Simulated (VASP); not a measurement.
# KSbO3 (KSbO3 (R-3)) (R-3) in VASP: further runs

The runs below take KSbO3 (KSbO3 (R-3)) through single point, relaxation of cell and atoms, with LDA.

Everything below comes from runs of VASP 6.6.1. Logs are shortened: lines on timing, memory, paths and dates and some standing lists are left out, and cuts for length are marked.

## (1) The cell of the first run

The structure is trigonal, space group R-3 (No. 148). The conventional cell has a = 5.361 Å, b = 5.361 Å, c = 17.800 Å, α = 90.00°, β = 90.00°, γ = 120.00°. Within 3.4 Å of K (site symmetry 3) lie 6 O at 2.54 to 2.79 Å and 3 K at 3.22 Å. Sb (site symmetry 3) has 6 O at 1.99 to 2.01 Å within 2.6 Å. Within 2.6 Å of O (site symmetry 1) lie 2 Sb at 1.99 to 2.01 Å and 1 O at 2.53 Å and 1 K at 2.54 Å.

## (2) Single point, LDA

The input, INCAR:

```
SYSTEM = KSbO3
ALGO = Normal ; EDIFF = 1E-6
ENCUT = 520 ; ISIF = 2
ISMEAR = 0 ; LASPH = .True.
LCHARG = .True. ; LELF = .True.
LREAL = .False. ; LVHAR = .True.
LWAVE = .False. ; NBANDS = 43
NELM = 60 ; PREC = Accurate
SIGMA = 0.01
```

The input, KPOINTS:

```
k-points
0
Gamma
  6 6 6
  0 0 0
```

The input, POSCAR:

```
KSbO3
1.0
    2.6802919094      1.5474672716      5.9333127609
   -2.6802919094      1.5474672716      5.9333127609
    0.0000000000     -3.0949344945      5.9333127736
K Sb O
2 2 6
Direct
    0.6419789792      0.6419789792      0.6419789792
    0.3580210208      0.3580210208      0.3580210208
    0.1634398189      0.1634398189      0.1634398189
    0.8365601811      0.8365601811      0.8365601811
    0.4419544434      0.0361186408      0.8300159440
    0.5580455566      0.9638813592      0.1699840560
    0.0361186408      0.8300159440      0.4419544434
    0.9638813592      0.1699840560      0.5580455566
    0.8300159440      0.4419544434      0.0361186408
    0.1699840560      0.5580455566      0.9638813592
```

Potentials or basis: VASP PAW LDA potentials, release 64 (K_sv, Sb, O).

Command:

```
> cat potpaw_LDA.64/K_sv/POTCAR potpaw_LDA.64/Sb/POTCAR potpaw_LDA.64/O/POTCAR > POTCAR
> mpirun -np 1 vasp_std > vasp.out
```

OUTCAR:

```text
SYSTEM = KSbO3
   EDIFF = 1E-6
   ENCUT = 520
   ISIF = 2
   ISMEAR = 0
   LASPH = .True.
   LREAL = .False.
   NELM = 60
   PREC = Accurate

 ion  position               nearest neighbor table
   1  0.642  0.642  0.642-  10 2.54   6 2.54   8 2.54   7 2.79   9 2.79   5 2.79   2 3.22   2 3.22
                             2 3.22   4 3.46
   2  0.358  0.358  0.358-   9 2.54   5 2.54   7 2.54   8 2.79  10 2.79   6 2.79   1 3.22   1 3.22
                             1 3.22   3 3.46
   3  0.163  0.163  0.163-   7 1.99   5 1.99   9 1.99   8 2.01  10 2.01   6 2.01   4 3.10   4 3.10
                             4 3.10   2 3.46
   4  0.837  0.837  0.837-   8 1.99   6 1.99  10 1.99   7 2.01   9 2.01   5 2.01   3 3.10   3 3.10
                             3 3.10   1 3.46
   5  0.442  0.036  0.830-   3 1.99   4 2.01   2 2.54   1 2.79
   6  0.558  0.964  0.170-   4 1.99   3 2.01   1 2.54   2 2.79
   7  0.036  0.830  0.442-   3 1.99   4 2.01   2 2.54   1 2.79
   8  0.964  0.170  0.558-   4 1.99   3 2.01   1 2.54   2 2.79
   9  0.830  0.442  0.036-   3 1.99   4 2.01   2 2.54   1 2.79
  10  0.170  0.558  0.964-   4 1.99   3 2.01   1 2.54   2 2.79

  LATTYP: Found a trigonal (rhomboedric) cell.
 ALAT       =     6.6919967121
 COS(alpha) =     0.6791642545

  Lattice vectors:

 A1 = (   2.6802919094,   1.5474672716,   5.9333127609)
 A2 = (  -2.6802919094,   1.5474672716,   5.9333127609)
 A3 = (   0.0000000000,  -3.0949344945,   5.9333127736)

Analysis of symmetry for initial positions (statically):
=====================================================================
 Subroutine PRICEL returns:
 Original cell was already a primitive cell.

 Routine SETGRP: Setting up the symmetry group for a
 trigonal (rhombohedral) supercell.

 Subroutine GETGRP returns: Found  6 space group operations
 (whereof  6 operations were pure point group operations)
 out of a pool of 12 trial point group operations.

The static configuration has the point symmetry S_6 .

Analysis of symmetry for dynamics (positions and initial velocities):
=====================================================================
 Subroutine PRICEL returns:
 Original cell was already a primitive cell.

 Routine SETGRP: Setting up the symmetry group for a
 trigonal (rhombohedral) supercell.

 Subroutine GETGRP returns: Found  6 space group operations
 (whereof  6 operations were pure point group operations)
 out of a pool of 12 trial point group operations.

The dynamic configuration has the point symmetry S_6 .

 Subroutine INISYM returns: Found  6 space group operations
 (whereof  6 operations are pure point group operations),
 and found     1 'primitive' translations

----------------------------------------------------------------------------------------

                                     Primitive cell

  volume of cell :     147.6563

  direct lattice vectors                    reciprocal lattice vectors
     2.680291909  1.547467272  5.933312761     0.186546845  0.107702871  0.056179970
    -2.680291909  1.547467272  5.933312761    -0.186546845  0.107702871  0.056179970
     0.000000000 -3.094934494  5.933312774     0.000000000 -0.215405742  0.056179971

  length of vectors
     6.691996712  6.691996712  6.691996712     0.222611372  0.222611372  0.222611372

  position of ions in fractional coordinates (direct lattice)
     0.641978979  0.641978979  0.641978979
     0.358021021  0.358021021  0.358021021
     0.163439819  0.163439819  0.163439819
     0.836560181  0.836560181  0.836560181
     0.441954443  0.036118641  0.830015944
     0.558045557  0.963881359  0.169984056
     0.036118641  0.830015944  0.441954443
     0.963881359  0.169984056  0.558045557
     0.830015944  0.441954443  0.036118641
     0.169984056  0.558045557  0.963881359

  ion indices of the primitive-cell ions
   primitive index   ion index
                 1           1
                 2           2
                 3           3
                 4           4
                 5           5
                 6           6
                 7           7
                 8           8
                 9           9
                10          10

----------------------------------------------------------------------------------------

 KPOINTS: k-points

Automatic generation of k-mesh.
 Grid dimensions read from file:
 generate k-points for:    6    6    6

 Generating k-lattice:

  Cartesian coordinates                     Fractional coordinates (reciprocal lattice)
     0.031091141  0.017950479  0.009363328     0.166666667  0.000000000 -0.000000000
    -0.031091141  0.017950479  0.009363328     0.000000000  0.166666667 -0.000000000
     0.000000000 -0.035900957  0.009363328     0.000000000  0.000000000  0.166666667

  Length of vectors
     0.037101895  0.037101895  0.037101895

  Shift w.r.t. Gamma in fractional coordinates (k-lattice)
     0.000000000  0.000000000  0.000000000

 Subroutine IBZKPT returns following result:
[... 35 lines left out ...]
   LREAL  =      F    real-space projection
   EDIFFG = 0.1E-04   stopping-criterion for IOM
   NSW    =      0    number of steps for IOM
   IBRION =     -1    ionic relax: 0-MD 1-quasi-New 2-CG
   NFREE  =      0    steps in history (QN), initial steepest desc. (CG)
   ISIF   =      2    stress and relaxation
   ISYM   =      2    0-nonsym 1-usesym 2-fastsym
   POTIM  = 0.5000    time-step for ionic-motion
   TEBEG  =    0.0;   TEEND  =   0.0 temperature during run
   PSTRESS=    0.0 pullay stress
   NELECT =      64.0000    total number of electrons
   NUPDOWN=      -1.0000    fix difference up-down
   EMIN   =  10.00;   EMAX   =-10.00  energy-range for DOS
   EFERMI =   0.00;   METHOD = LEGACY
   ISMEAR =     0;   SIGMA  =   0.01  broadening in eV -4-tet -1-fermi 0-gaus
   EFERMI_NEDOS =   21; number of points for ismear=-14 and -15
   IALGO  =     38    algorithm
   IMIX   =      4    mixing-type and parameters
     AMIX     =   0.40;   BMIX     =  1.00
     AMIX_MAG =   1.60;   BMIX_MAG =  1.00
  volume/ion in A,a.u.               =      14.77        99.64
  Fermi-wavevector in a.u.,A,eV,Ry     =   1.238942  2.341260 20.884617  1.534976
  Thomas-Fermi vector in A             =   2.373446
   LORBIT       =      0    0 simple, 1 ext, 2 COOP (PROOUT), +10 PAW based schemes
   GGA     = CA    functional components
   LHFCALC =     F    Hartree Fock is set to
   AEXX    =    0.0000 exact exchange contribution
   IVDW    =     0    specifies the selected vdW correction
   LEPSILON=     F    determine dielectric tensor
   LRPA    =     F    only Hartree local field effects (RPA)
 non-spin polarized calculation
 Gauss-broadening in eV      SIGMA  =   0.01
  energy-cutoff  :      520.00
  volume of cell :      147.66
 maximum number of plane-waves:      3994
 NGX is ok and might be reduce to    50
   NGX = 25   NGY = 25   NGZ = 25

 number of electron      64.0000006 magnetization

 Free energy of the ion-electron system (eV)
  ---------------------------------------------------
  ext. energy  EPLUGINS =         0.00000000
  ---------------------------------------------------
  free energy    TOTEN  =       -63.22006322 eV

  energy without entropy =      -63.22006322  energy(sigma->0) =      -63.22006322

 E-fermi :   1.7757     XC(G=0): -10.2622

 val. band max:        1.6557250520   @ k =   0.5000   0.3333   0.1667
 cond. band min:       4.6768335869   @ k =   0.0000   0.0000   0.0000
 fundamental gap:      3.0211085349
 Fermi energy:         1.7757174634

 k-point     1 :       0.0000    0.0000    0.0000
  band No.  band energies     occupation
      1     -24.8263      2.00000
      2     -24.6177      2.00000
      3     -16.8583      2.00000
      4     -14.7439      2.00000
      5     -14.7005      2.00000
      6     -14.7005      2.00000
[... 35 lines left out ...]
     42      11.8835      0.00000
     43      11.8840      0.00000

 k-point     2 :       0.1667    0.0000    0.0000
  band No.  band energies     occupation
      1     -24.8139      2.00000
      2     -24.6300      2.00000
      3     -16.7665      2.00000
      4     -14.8959      2.00000
      5     -14.7604      2.00000
      6     -14.6331      2.00000
[... 1004 lines left out ...]
 k-point    24 :       0.5000    0.3333    0.1667
  band No.  band energies     occupation
      1     -24.7906      2.00000
      2     -24.6526      2.00000
      3     -16.6113      2.00000
      4     -15.2090      2.00000
      5     -14.8013      2.00000
      6     -14.4824      2.00000
[... 35 lines left out ...]
     42      11.5173      0.00000
     43      11.7294      0.00000

 [... further k-points ...]
[... 5 lines left out ...]
  --------------------------------------------------------------------------------------
  -------------------------------------------------------------------------------------
  Total        0.8562133      0.8562133      0.8416770     -0.0000000     -0.0000000     -0.0000000
  in kB        9.2905302      9.2905302      9.1328008     -0.0000001     -0.0000000     -0.0000000
  external PRESSURE =       9.2379537 kB  Pullay stress =       0.0000000 kB

 VOLUME and BASIS-vectors are now :
 -----------------------------------------------------------------------------
  energy-cutoff  :      520.00
  volume of cell :      147.66
      direct lattice vectors                 reciprocal lattice vectors
     2.680291909  1.547467272  5.933312761     0.186546845  0.107702871  0.056179970
    -2.680291909  1.547467272  5.933312761    -0.186546845  0.107702871  0.056179970
     0.000000000 -3.094934494  5.933312774     0.000000000 -0.215405742  0.056179971

 POSITION                                       TOTAL-FORCE (eV/Angst)
 -----------------------------------------------------------------------------------
      0.00000      0.00000     11.42719         0.000000      0.000000      0.015099
      0.00000      0.00000      6.37275         0.000000     -0.000000     -0.015099
      0.00000      0.00000      2.90922         0.000000      0.000000      0.028068
      0.00000      0.00000     14.89072         0.000000     -0.000000     -0.028068
      1.08776     -1.82904      7.76130        -0.000728      0.043972     -0.090859
     -1.08776      1.82904     10.03864         0.000728     -0.043972      0.090859
     -2.12788     -0.02751      7.76130         0.038445     -0.021355     -0.090859
      2.12788      0.02751     10.03864        -0.038445      0.021355      0.090859
      1.04012      1.85655      7.76130        -0.037717     -0.022616     -0.090859
     -1.04012     -1.85655     10.03864         0.037717      0.022616      0.090859
 -----------------------------------------------------------------------------------
    total drift:                               -0.000000      0.000000     -0.000000

  FREE ENERGIE OF THE ION-ELECTRON SYSTEM (eV)
  ---------------------------------------------------
  free  energy   TOTEN  =       -63.2200632164 eV

  energy  without entropy=      -63.2200632164  energy(sigma->0) =      -63.22006322
```

Wall time 9.1 min (1 thread of AMD EPYC 7R13 (Zen 3), shared host); peak memory 0.36 GiB.

Results:

* Free energy: -63.2201 eV
* Pressure: 0.9 GPa
* Largest force: 0.101 eV/Å
* Band gap on the k mesh: 3.02 eV, indirect (least direct gap 3.24 eV)

Forces in eV/Å, atoms in the order of the input:
```
K    0.000  0.000  0.015
K    0.000  0.000 -0.015
Sb   0.000  0.000  0.028
Sb   0.000  0.000 -0.028
O   -0.001  0.044 -0.091
O    0.001 -0.044  0.091
O    0.038 -0.021 -0.091
O   -0.038  0.021  0.091
O   -0.038 -0.023 -0.091
O    0.038  0.023  0.091
```

Caveat: spin-orbit coupling is left out, which moves the levels of the heavy elements. Expect the measured gap to be larger: semilocal functionals such as LDA lack the derivative discontinuity.

## (3) Single point, LDA

The input, INCAR:

```
SYSTEM = KSbO3
ALGO = Normal ; EDIFF = 1E-6
ENCUT = 520 ; ISIF = 2
ISMEAR = -1 ; LASPH = .TRUE.
LCHARG = .FALSE. ; LREAL = .FALSE.
LWAVE = .FALSE. ; NBANDS = 43
NELM = 60 ; PREC = Accurate
SIGMA = 0.01
```

The input, KPOINTS:

```
k-points
0
G
  6 6 6
  0 0 0
```

POSCAR is that of step 2.

Potentials or basis: VASP PAW LDA potentials, release 64 (K_sv, Sb, O).

Command:

```
> cat potpaw_LDA.64/K_sv/POTCAR potpaw_LDA.64/Sb/POTCAR potpaw_LDA.64/O/POTCAR > POTCAR
> mpirun -np 1 vasp_std > vasp.out
```

Run time: 7.9 min. Hardware: 1 thread of AMD EPYC 7R13 (Zen 3), shared host; peak memory 0.37 GiB.

The run converged. Its results:

```
Free energy            : -63.2201 eV
Pressure               : 0.9 GPa
Largest force          : 0.101 eV/Å
Band gap on the k mesh : 3.02 eV, indirect (least direct gap 3.24 eV)
```

Forces in eV/Å, atoms in the order of the input:
```
K    0.000  0.000  0.015
K    0.000  0.000 -0.015
Sb   0.000  0.000  0.028
Sb   0.000  0.000 -0.028
O   -0.001  0.044 -0.091
O    0.001 -0.044  0.091
O    0.038 -0.021 -0.091
O   -0.038  0.021  0.091
O   -0.038 -0.023 -0.091
O    0.038  0.023  0.091
```

Levels at points of the mesh, in eV from the valence-band top:
```csv
k point,band 30,band 31,band 32,band 33,band 34,band 35
"(0.00, 0.00, 0.00)",-0.36,-0.21,-0.21,3.02,5.87,7.37
"(0.50, 0.00, 0.00)",-0.17,-0.11,-0.08,4.92,5.56,7.63
"(0.50, 0.50, 0.00)",-0.23,-0.14,-0.12,4.86,5.54,7.23
"(0.50, 0.50, 0.50)",-0.19,-0.17,-0.17,3.69,5.66,6.66
```

Caveat: spin-orbit coupling is left out, which moves the levels of the heavy elements. A k mesh can miss the band edges.

## (4) Relaxation of cell and atoms, LDA

This run uses another cell than the first one, of 15.36 Å³/atom, 1.041 times its volume.

The input, INCAR:

```
SYSTEM = KSbO3
PREC     = Accurate       ! precision mode
ENCUT    = 600            ! plane-wave cutoff, eV
EDIFF    = 1E-6           ! SCF threshold, eV
ISMEAR   = 0              ! smearing method
SIGMA    = 0.01           ! smearing width, eV
LREAL    = .FALSE.        ! projectors in reciprocal space
LASPH    = .TRUE.         ! aspherical terms in the spheres
NELM     = 100            ! most SCF steps
ALGO     = Normal         ! electronic algorithm
ISIF     = 3              ! what is computed and relaxed
LWAVE    = .FALSE.        ! write WAVECAR
LCHARG   = .FALSE.        ! write CHGCAR
IBRION   = 2              ! ionic algorithm
NSW      = 80             ! ionic steps
EDIFFG   = -0.005         ! ionic threshold
```

The input, KPOINTS:

```
Automatic mesh
0
G
  6 6 6
  0 0 0
```

The input, POSCAR:

```
KSbO3
1.0
    2.6989110000      1.5582170000      6.0891139000
   -2.6989110000      1.5582170000      6.0891139000
    0.0000000000     -3.1164339000      6.0891139000
K Sb O
2 2 6
Direct
    0.6418322100      0.6418322100      0.6418322100
    0.3581677900      0.3581677900      0.3581677900
    0.1638915400      0.1638915400      0.1638915400
    0.8361084600      0.8361084600      0.8361084600
    0.4427634500      0.0370345500      0.8331317000
    0.5572365500      0.9629654500      0.1668683000
    0.0370345500      0.8331317000      0.4427634500
    0.9629654500      0.1668683000      0.5572365500
    0.8331317000      0.4427634500      0.0370345500
    0.1668683000      0.5572365500      0.9629654500
```

Command:

```
> cat potpaw_LDA.64/K_sv/POTCAR potpaw_LDA.64/Sb/POTCAR potpaw_LDA.64/O/POTCAR > POTCAR
> mpirun -np 1 vasp_std > vasp.out
```

It took 38 min on 1 thread of AMD EPYC 9R45 (Zen 5), shared host; peak memory 0.48 GiB.

It converged, with:

```
Free energy                            : -63.2501 eV
Relaxed volume                         : 14.83 Å³/atom
Relaxed cell                           : a = 6.698 Å, b = 6.698 Å, c = 6.698 Å, α = 47.25°, β = 47.25°, γ = 47.25°
Space group after relaxing (to 0.05 Å) : R-3 (No. 148)
Energy gained by relaxing              : 5.0 meV/atom
Ionic steps                            : 16
Pressure after relaxing                : 0.0 GPa
Largest force after relaxing           : 0.004 eV/Å
Band gap on the k mesh                 : 2.98 eV, indirect (least direct gap 3.19 eV)
```

Forces on the atoms (eV/Å):
```
K    0.000  0.000 -0.004
K    0.000  0.000  0.004
Sb   0.000  0.000  0.000
Sb   0.000  0.000  0.000
O    0.002  0.000 -0.001
O   -0.002  0.000  0.001
O   -0.001 -0.002 -0.001
O    0.001  0.002  0.001
O   -0.001  0.002 -0.001
O    0.001 -0.002  0.001
```

The path:
```
step  energy change (eV)  largest force (eV/Å)  pressure (GPa)  volume (Å³)
   1              0.0000                0.1707           -1.96       153.65
   2             -0.0257                0.3085            0.94       149.50
   3             -0.0264                0.2876            0.52       150.07
   4             -0.0411                0.0598           -0.06       149.14
   5             -0.0411                0.0599           -0.07       149.12
   6             -0.0477                0.0493           -0.04       148.68
   7             -0.0486                0.0488           -0.02       148.44
   8             -0.0492                0.0364            0.02       148.36
   9             -0.0493                0.0573            0.03       148.33
  10             -0.0498                0.0350           -0.02       148.32
  11             -0.0500                0.0165           -0.07       148.31
  12             -0.0501                0.0167           -0.09       148.31
  13             -0.0501                0.0144            0.11       148.14
  14             -0.0501                0.0068            0.01       148.22
  15             -0.0501                0.0054            0.01       148.23
  16             -0.0501                0.0043           -0.01       148.25
```

Final structure:
```cif
data_structure
_symmetry_space_group_name_H-M 'P 1'
_symmetry_Int_Tables_number 1
_cell_length_a 6.6984
_cell_length_b 6.6984
_cell_length_c 6.6984
_cell_angle_alpha 47.255
_cell_angle_beta 47.255
_cell_angle_gamma 47.255
_cell_volume 148.25
loop_
_atom_site_label
_atom_site_type_symbol
_atom_site_fract_x
_atom_site_fract_y
_atom_site_fract_z
_atom_site_occupancy
K1 K 0.64220 0.64220 0.64220 1
K2 K 0.35780 0.35780 0.35780 1
Sb1 Sb 0.16348 0.16348 0.16348 1
Sb2 Sb 0.83652 0.83652 0.83652 1
O1 O 0.44193 0.03603 0.82976 1
O2 O 0.55807 0.96397 0.17024 1
O3 O 0.03603 0.82976 0.44193 1
O4 O 0.96397 0.17024 0.55807 1
O5 O 0.82976 0.44193 0.03603 1
O6 O 0.17024 0.55807 0.96397 1
```

Levels at points of the mesh, in eV from the valence-band top:
```
           k point  band 30  band 31  band 32  band 33  band 34  band 35
(0.00, 0.00, 0.00)    -0.37    -0.21    -0.21     2.98     5.80     7.33
(0.50, 0.00, 0.00)    -0.17    -0.11    -0.08     4.86     5.49     7.61
(0.50, 0.50, 0.00)    -0.24    -0.13    -0.12     4.80     5.47     7.22
(0.50, 0.50, 0.50)    -0.19    -0.17    -0.17     3.64     5.59     6.63
```

Caveat: spin-orbit coupling is left out, which moves the levels of the heavy elements.

## (5) Overview

| task | cell | cutoff (eV) | smearing | gap on the mesh (eV) | pressure (GPa) | largest force (eV/Å) |
| --- | --- | --- | --- | --- | --- | --- |
| single point | a = 6.692 Å, angles 47.2°, 10 atoms | 520 | gaussian 0.01 eV | 3.02 | 0.9 | 0.10 |
| single point | a = 6.692 Å, angles 47.2°, 10 atoms | 520 | fermi-dirac 0.01 eV | 3.02 | 0.9 | 0.10 |
| relaxation of cell and atoms | relaxed from a = 6.840 Å, angles 46.5°, 10 atoms | 600 | gaussian 0.01 eV | 2.98 | 0.0 | - |

Alike in all rows: level LDA; potentials or basis VASP PAW LDA potentials, release 64 (K_sv, Sb, O); no spin polarisation; k mesh 6 × 6 × 6.

Caveats: spin-orbit coupling is left out, which moves the levels of the heavy elements.

Absolute energies hang on the potentials; compare differences alone.
